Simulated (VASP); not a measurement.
# ZrC: convergence, energy along a vibration (SMASS = -2)

ZrC, atoms displaced along the mode, 2 atoms in the cell. PBE, energy along a line of displacements; PAW potentials Zr_sv, C (PBE set). VASP 6.6.1.

Wanted: harmonic frequency within 1 %.

Mode: optical mode at Gamma along [111]; Step along the mode (Å): 0.02.

POSCAR:
```
ZrC
1.0
    0.0000000000      2.3650000000      2.3650000000
    2.3650000000      0.0000000000      2.3650000000
    2.3650000000      2.3650000000      0.0000000000
Zr C
1 1
Direct
    0.4988638899      0.4988638899      0.4988638899
    0.0086287993      0.0086287993      0.0086287993

    0.0013434502   0.0013434502   0.0013434502
   -0.0102035552  -0.0102035552  -0.0102035552
```

The series start from k mesh: 7 × 7 × 7; Cutoff (eV): 520; Step along the mode (Å): 0.02; Electronic threshold (eV): 1e-7; Smearing width (eV): 0.15; Precision and projection: Accurate, reciprocal space. Each series keeps the choices made before it, and each single choice may use up half of a tolerance.

## k mesh

| k mesh | Harmonic frequency (THz) | Time (s) |
|---|---|---|
| 3 × 3 × 3 | 13.81 | 36 |
| 4 × 4 × 4 | 14.17 | 74 |
| 6 × 6 × 6 | 10.2 | 151 |
| 7 × 7 × 7 | 11.79 | 235 |
| 9 × 9 × 9 | 12.86 | 446 |
| 11 × 11 × 11 | 12.1 | 983 |
| 14 × 14 × 14 (reference) | 12.22 | 1315 |

## Cutoff (eV)

| Cutoff (eV) | Harmonic frequency (THz) | Time (s) |
|---|---|---|
| 280 | 11.98 | 443 |
| 340 | 12.22 | 569 |
| 400 | 12.25 | 930 |
| 460 | 12.22 | 878 |
| 520 | 12.22 | 1315 |
| 600 (reference) | 12.24 | 1569 |

## Question

The rows run from the loosest to the tightest. For each series: choose the loosest value from which every tighter one stays within half of the tolerance.

## Answer

- k mesh: 14 × 14 × 14, the tightest run, since the next looser one is off by more than half of the tolerance (convergence isn't shown beyond it)
- Cutoff (eV): 340

A joint check of all choices isn't shown.

## The input

INCAR:
```
GGA      = PE             # functional
PREC     = Accurate       # precision mode
ENCUT    = 340            # plane-wave cutoff, eV
EDIFF    = 1E-7           # SCF threshold, eV
ALGO     = Normal         # electronic algorithm
LREAL    = False          # projectors in reciprocal space
LASPH    = True           # aspherical terms in the spheres
ISMEAR   = 1              # smearing method
SIGMA    = 0.15           # smearing width, eV
ISYM     = 0            
LWAVE    = False          # write WAVECAR
LCHARG   = False          # write CHGCAR
IBRION   = 0              # ionic algorithm
SMASS    = -2           
POTIM    = 1              # step
NSW      = 9              # ionic steps
NELMIN   = 4            
KPAR     = 2             
```

KPOINTS:
```
Automatic mesh
0
Gamma
  14 14 14
  0 0 0
```

Commands:
```
cat potpaw_PBE.64/Zr_sv/POTCAR potpaw_PBE.64/C/POTCAR > POTCAR
mpirun -np 2 vasp_std > vasp.out
```

Limits: NELMIN = 4 forces that many electronic steps, so a loose EDIFF looks better here than it is.

The chosen input took VASP 6.6.1 569 s on 2 cores (AMD EPYC 7R43 (Zen 3)), a shared host.

## An input that fails: POTIM multiplies the typed steps tenfold

It runs to its end, but against the unchanged starting input it is off by 561 % in the harmonic frequency.

Changes against the starting input:
```
- POTIM = 1
+ POTIM = 10
```
